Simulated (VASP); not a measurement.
# SrC2 (I4/mmm) in VASP: further runs

SrC2 is run at these levels: PBEsol; tasks: single point.

Everything below comes from runs of VASP 6.6.1. Logs are shortened: lines on timing, memory, paths and dates and some standing lists are left out, and cuts for length are marked.

### Step 1. The cell of the first run

It takes space group I4/mmm (No. 139, tetragonal). Conventional cell: a = 3.943 Å, b = 3.943 Å, c = 6.484 Å, α = 90.00°, β = 90.00°, γ = 90.00°. Sr (site symmetry 4/mmm) has 10 C at 2.67 to 2.85 Å within 3.5 Å. C (site symmetry 4mm) has 1 C at 1.14 Å within 1.5 Å.

### Step 2. Single point, PBEsol

INCAR

```
PREC     = Accurate       # precision mode
ENCUT    = 520            # plane-wave cutoff, eV
EDIFF    = 1E-7           # SCF threshold, eV
ISMEAR   = 0              # smearing method
SIGMA    = 0.01           # smearing width, eV
LREAL    = False          # projectors in reciprocal space
LASPH    = True           # aspherical terms in the spheres
NELM     = 80             # most SCF steps
ALGO     = Normal         # electronic algorithm
ISIF     = 2              # what is computed and relaxed
LWAVE    = False          # write WAVECAR
LCHARG   = True           # write CHGCAR
GGA      = PS             # functional
LELF     = True           # ELF
LVHAR    = True         
NBANDS   = 16             # bands
```

KPOINTS

```
Automatic mesh
0
Gamma
  6 6 6
```

POSCAR

```
SrC2
1.0
   -1.9713338718      1.9713338718      3.2418746753
    1.9713338718     -1.9713338718      3.2418746753
    1.9713338718      1.9713338718     -3.2418746753
Sr C
1 2
Direct
    0.0000000000      0.0000000000      0.0000000000
    0.4120000000      0.4120000000      0.0000000000
    0.5880000000      0.5880000000      0.0000000000
```

Potentials or basis: VASP PAW PBE potentials, release 64 (Sr_sv, C).

On the command line:

```
cat potpaw_PBE.64/Sr_sv/POTCAR potpaw_PBE.64/C/POTCAR > POTCAR
mpirun -np 1 vasp_std > vasp.out
```

OUTCAR:

```text
PREC = Accurate
   ENCUT = 520
   EDIFF = 1E-7
   ISMEAR = 0
   LREAL = False
   LASPH = True
   NELM = 80
   ISIF = 2
   GGA = PS

 ion  position               nearest neighbor table
   1  0.000  0.000  0.000-   2 2.67   3 2.67   3 2.85   2 2.85   3 2.85   3 2.85   3 2.85   2 2.85
                             2 2.85   2 2.85
   2  0.412  0.412  0.000-   3 1.14   1 2.67   1 2.85   1 2.85   1 2.85   1 2.85
   3  0.588  0.588  0.000-   2 1.14   1 2.67   1 2.85   1 2.85   1 2.85   1 2.85

  LATTYP: Found a body centered tetragonal cell.
 ALAT       =     3.9426677436
 C/A-ratio  =     1.6445081788

  Lattice vectors:

 A1 = (  -1.9713338718,   1.9713338718,   3.2418746753)
 A2 = (   1.9713338718,  -1.9713338718,   3.2418746753)
 A3 = (   1.9713338718,   1.9713338718,  -3.2418746753)

Analysis of symmetry for initial positions (statically):
=====================================================================
 Subroutine PRICEL returns:
 Original cell was already a primitive cell.

 Routine SETGRP: Setting up the symmetry group for a
 body centered tetragonal supercell.

 Subroutine GETGRP returns: Found 16 space group operations
 (whereof 16 operations were pure point group operations)
 out of a pool of 16 trial point group operations.

The static configuration has the point symmetry D_4h.

Analysis of symmetry for dynamics (positions and initial velocities):
=====================================================================
 Subroutine PRICEL returns:
 Original cell was already a primitive cell.

 Routine SETGRP: Setting up the symmetry group for a
 body centered tetragonal supercell.

 Subroutine GETGRP returns: Found 16 space group operations
 (whereof 16 operations were pure point group operations)
 out of a pool of 16 trial point group operations.

The dynamic configuration has the point symmetry D_4h.

 Subroutine INISYM returns: Found 16 space group operations
 (whereof 16 operations are pure point group operations),
 and found     1 'primitive' translations

----------------------------------------------------------------------------------------

                                     Primitive cell

  volume of cell :      50.3937

  direct lattice vectors                    reciprocal lattice vectors
[... 81 lines left out ...]
   ISTART =      0    job   : 0-new  1-cont  2-samecut
   ICHARG =      2    charge: 1-file 2-atom 10-const
   ISPIN  =      1    spin polarized calculation?
   LNONCOLLINEAR =      F non collinear calculations
   LSORBIT =      F    spin-orbit coupling
   LASPH  =      T    aspherical Exc in radial PAW
   ENCUT  =  520.0 eV  38.22 Ry    6.18 a.u.   7.95  7.95  7.95*2*pi/ulx,y,z
   NELM   =     80;   NELMIN=  2; NELMDL= -5     # of ELM steps
   EDIFF  = 0.1E-06   stopping-criterion for ELM
   LREAL  =      F    real-space projection
   EDIFFG = 0.1E-05   stopping-criterion for IOM
   NSW    =      0    number of steps for IOM
   IBRION =     -1    ionic relax: 0-MD 1-quasi-New 2-CG
   NFREE  =      0    steps in history (QN), initial steepest desc. (CG)
   ISIF   =      2    stress and relaxation
   ISYM   =      2    0-nonsym 1-usesym 2-fastsym
   POTIM  = 0.5000    time-step for ionic-motion
   TEBEG  =    0.0;   TEEND  =   0.0 temperature during run
   PSTRESS=    0.0 pullay stress
   NELECT =      18.0000    total number of electrons
   NUPDOWN=      -1.0000    fix difference up-down
   EMIN   =  10.00;   EMAX   =-10.00  energy-range for DOS
   EFERMI =   0.00;   METHOD = LEGACY
   ISMEAR =     0;   SIGMA  =   0.01  broadening in eV -4-tet -1-fermi 0-gaus
   EFERMI_NEDOS =   21; number of points for ismear=-14 and -15
   IALGO  =     38    algorithm
   IMIX   =      4    mixing-type and parameters
     AMIX     =   0.40;   BMIX     =  1.00
     AMIX_MAG =   1.60;   BMIX_MAG =  1.00
  volume/ion in A,a.u.               =      16.80       113.36
  Fermi-wavevector in a.u.,A,eV,Ry     =   1.161556  2.195022 18.357147  1.349212
  Thomas-Fermi vector in A             =   2.298127
   LORBIT       =      0    0 simple, 1 ext, 2 COOP (PROOUT), +10 PAW based schemes
   GGA     = PS    functional components
   LHFCALC =     F    Hartree Fock is set to
   AEXX    =    0.0000 exact exchange contribution
   IVDW    =     0    specifies the selected vdW correction
   LEPSILON=     F    determine dielectric tensor
   LRPA    =     F    only Hartree local field effects (RPA)
 non-spin polarized calculation
 Gauss-broadening in eV      SIGMA  =   0.01
  energy-cutoff  :      520.00
  volume of cell :       50.39
 maximum number of plane-waves:      1376
   NGX = 15   NGY = 15   NGZ = 15

 number of electron      17.9999999 magnetization

 Free energy of the ion-electron system (eV)
  ---------------------------------------------------
  ext. energy  EPLUGINS =         0.00000000
  ---------------------------------------------------
  free energy    TOTEN  =       -20.06157563 eV

  energy without entropy =      -20.06157563  energy(sigma->0) =      -20.06157563

 E-fermi :   1.2068     XC(G=0):  -9.6437

 val. band max:        1.1290312106   @ k =  -0.3333  -0.3333   0.3333
 cond. band min:       2.6761489431   @ k =   0.5000   0.5000  -0.0000
 fundamental gap:      1.5471177325
 Fermi energy:         1.2067703927

 k-point     1 :       0.0000    0.0000    0.0000
  band No.  band energies     occupation
      1     -31.5580      2.00000
      2     -13.5858      2.00000
      3     -13.5858      2.00000
      4     -13.4466      2.00000
      5     -11.9527      2.00000
      6      -1.2921      2.00000
[... 433 lines left out ...]
      3     -13.6134      2.00000
      4     -13.5812      2.00000
      5     -11.5838      2.00000
      6      -2.3313      2.00000
[... 8 lines left out ...]
     15      10.3097      0.00000
     16      10.9071      0.00000

 [... further k-points ...]
[... 5 lines left out ...]
  --------------------------------------------------------------------------------------
  -------------------------------------------------------------------------------------
  Total        1.2803021      1.2803021     16.8985065      0.0000000      0.0000000      0.0000000
  in kB       40.7048776     40.7048776    537.2572975      0.0000000      0.0000000      0.0000000
  external PRESSURE =     206.2223509 kB  Pullay stress =       0.0000000 kB

 VOLUME and BASIS-vectors are now :
 -----------------------------------------------------------------------------
  energy-cutoff  :      520.00
  volume of cell :       50.39
      direct lattice vectors                 reciprocal lattice vectors
    -1.971333872  1.971333872  3.241874675     0.000000000  0.253635372  0.154231749
     1.971333872 -1.971333872  3.241874675     0.253635372  0.000000000  0.154231749
     1.971333872  1.971333872 -3.241874675     0.253635372  0.253635372  0.000000000

 POSITION                                       TOTAL-FORCE (eV/Angst)
 -----------------------------------------------------------------------------------
      0.00000      0.00000      0.00000         0.000000      0.000000     -0.000000
      0.00000      0.00000      2.67130        -0.000000     -0.000000    -12.869389
      0.00000      0.00000      3.81244         0.000000      0.000000     12.869389
 -----------------------------------------------------------------------------------
    total drift:                                0.000000      0.000000     -0.000000

  FREE ENERGIE OF THE ION-ELECTRON SYSTEM (eV)
  ---------------------------------------------------
  free  energy   TOTEN  =       -20.0615756253 eV

  energy  without entropy=      -20.0615756253  energy(sigma->0) =      -20.06157563
```

Run time: 23 s. Hardware: 1 thread of Intel Xeon Platinum 8488C (Sapphire Rapids), shared host; peak memory 0.18 GiB.

What came out:

```
Free energy            : -20.0616 eV
Pressure               : 20.6 GPa
Largest force          : 12.869 eV/Å
Band gap on the k mesh : 1.55 eV (least direct gap 2.42 eV)
```

Forces on the atoms (eV/Å):
```
Sr    0.000   0.000   0.000
C     0.000   0.000 -12.869
C     0.000   0.000  12.869
```

Caveat: the stress differs along the axes, from 4 to 54 GPa; the PAW data sets were made with another functional, which shifts forces and pressure a little. As with any semilocal functional, this PBEsol gap is likely too small.

### Step 3. Single point, PBEsol

This run uses another cell than the first one, of 17.56 Å³/atom.

INCAR

```
  ALGO = Normal
  EDIFF = 1E-6
  ENCUT = 520
  GGA = PS
  ISIF = 2
  ISMEAR = 0
  LASPH = True
  LCHARG = False
  LREAL = False
  LWAVE = False
  NBANDS = 16
  NELM = 80
  PREC = Accurate
  SIGMA = 0.01
```

KPOINTS

```
k-points
0
Gamma
  6 6 6
```

POSCAR

```
SrC2
1.0
   -2.0007611039      2.0007611039      3.2902679991
    2.0007611039     -2.0007611039      3.2902679991
    2.0007611039      2.0007611039     -3.2902679991
Sr C
1 2
Direct
    0.0000000000      0.0000000000      0.0000000000
    0.4120000000      0.4120000000      0.0000000000
    0.5880000000      0.5880000000      0.0000000000
```

Potentials or basis: VASP PAW PBE potentials, release 64 (Sr_sv, C).

On the command line:

```
cat potpaw_PBE.64/Sr_sv/POTCAR potpaw_PBE.64/C/POTCAR > POTCAR
mpirun -np 1 vasp_std > vasp.out
```

Run time: 22 s. Hardware: 1 thread of Intel Xeon Platinum 8488C (Sapphire Rapids), shared host; peak memory 0.18 GiB.

It converged, with:

| Quantity | Value |
| --- | --- |
| Free energy | -20.3125 eV |
| Pressure | 14.6 GPa |
| Largest force | 10.615 eV/Å |
| Band gap on the k mesh | 1.65 eV (least direct gap 2.47 eV) |

Forces in eV/Å, atoms in the order of the input:
```
Sr    0.000   0.000   0.000
C     0.000   0.000 -10.615
C     0.000   0.000  10.615
```

Stress tensor (GPa, compression positive):
```
 1.57  0.00  0.00
 0.00  1.57  0.00
 0.00  0.00 40.53
```

Levels at points of the mesh, in eV from the valence-band top:
```
           k point  band 7  band 8  band 9  band 10  band 11  band 12
(0.00, 0.00, 0.00)   -1.78   -1.21   -1.21     3.78     3.78     4.61
(0.50, 0.00, 0.00)   -2.35   -2.08   -0.24     5.38     6.59     6.71
(0.50, 0.50, 0.00)   -2.16   -1.49   -0.81     1.65     6.69     7.75
(0.50, 0.50, 0.50)   -1.54   -1.54   -0.03     3.23     6.53     7.64
```

Caveat: the stress differs along the axes, from 2 to 41 GPa; the PAW data sets were made with another functional, which shifts forces and pressure a little. A k mesh can miss the band edges.

[end of part 1 of 3]
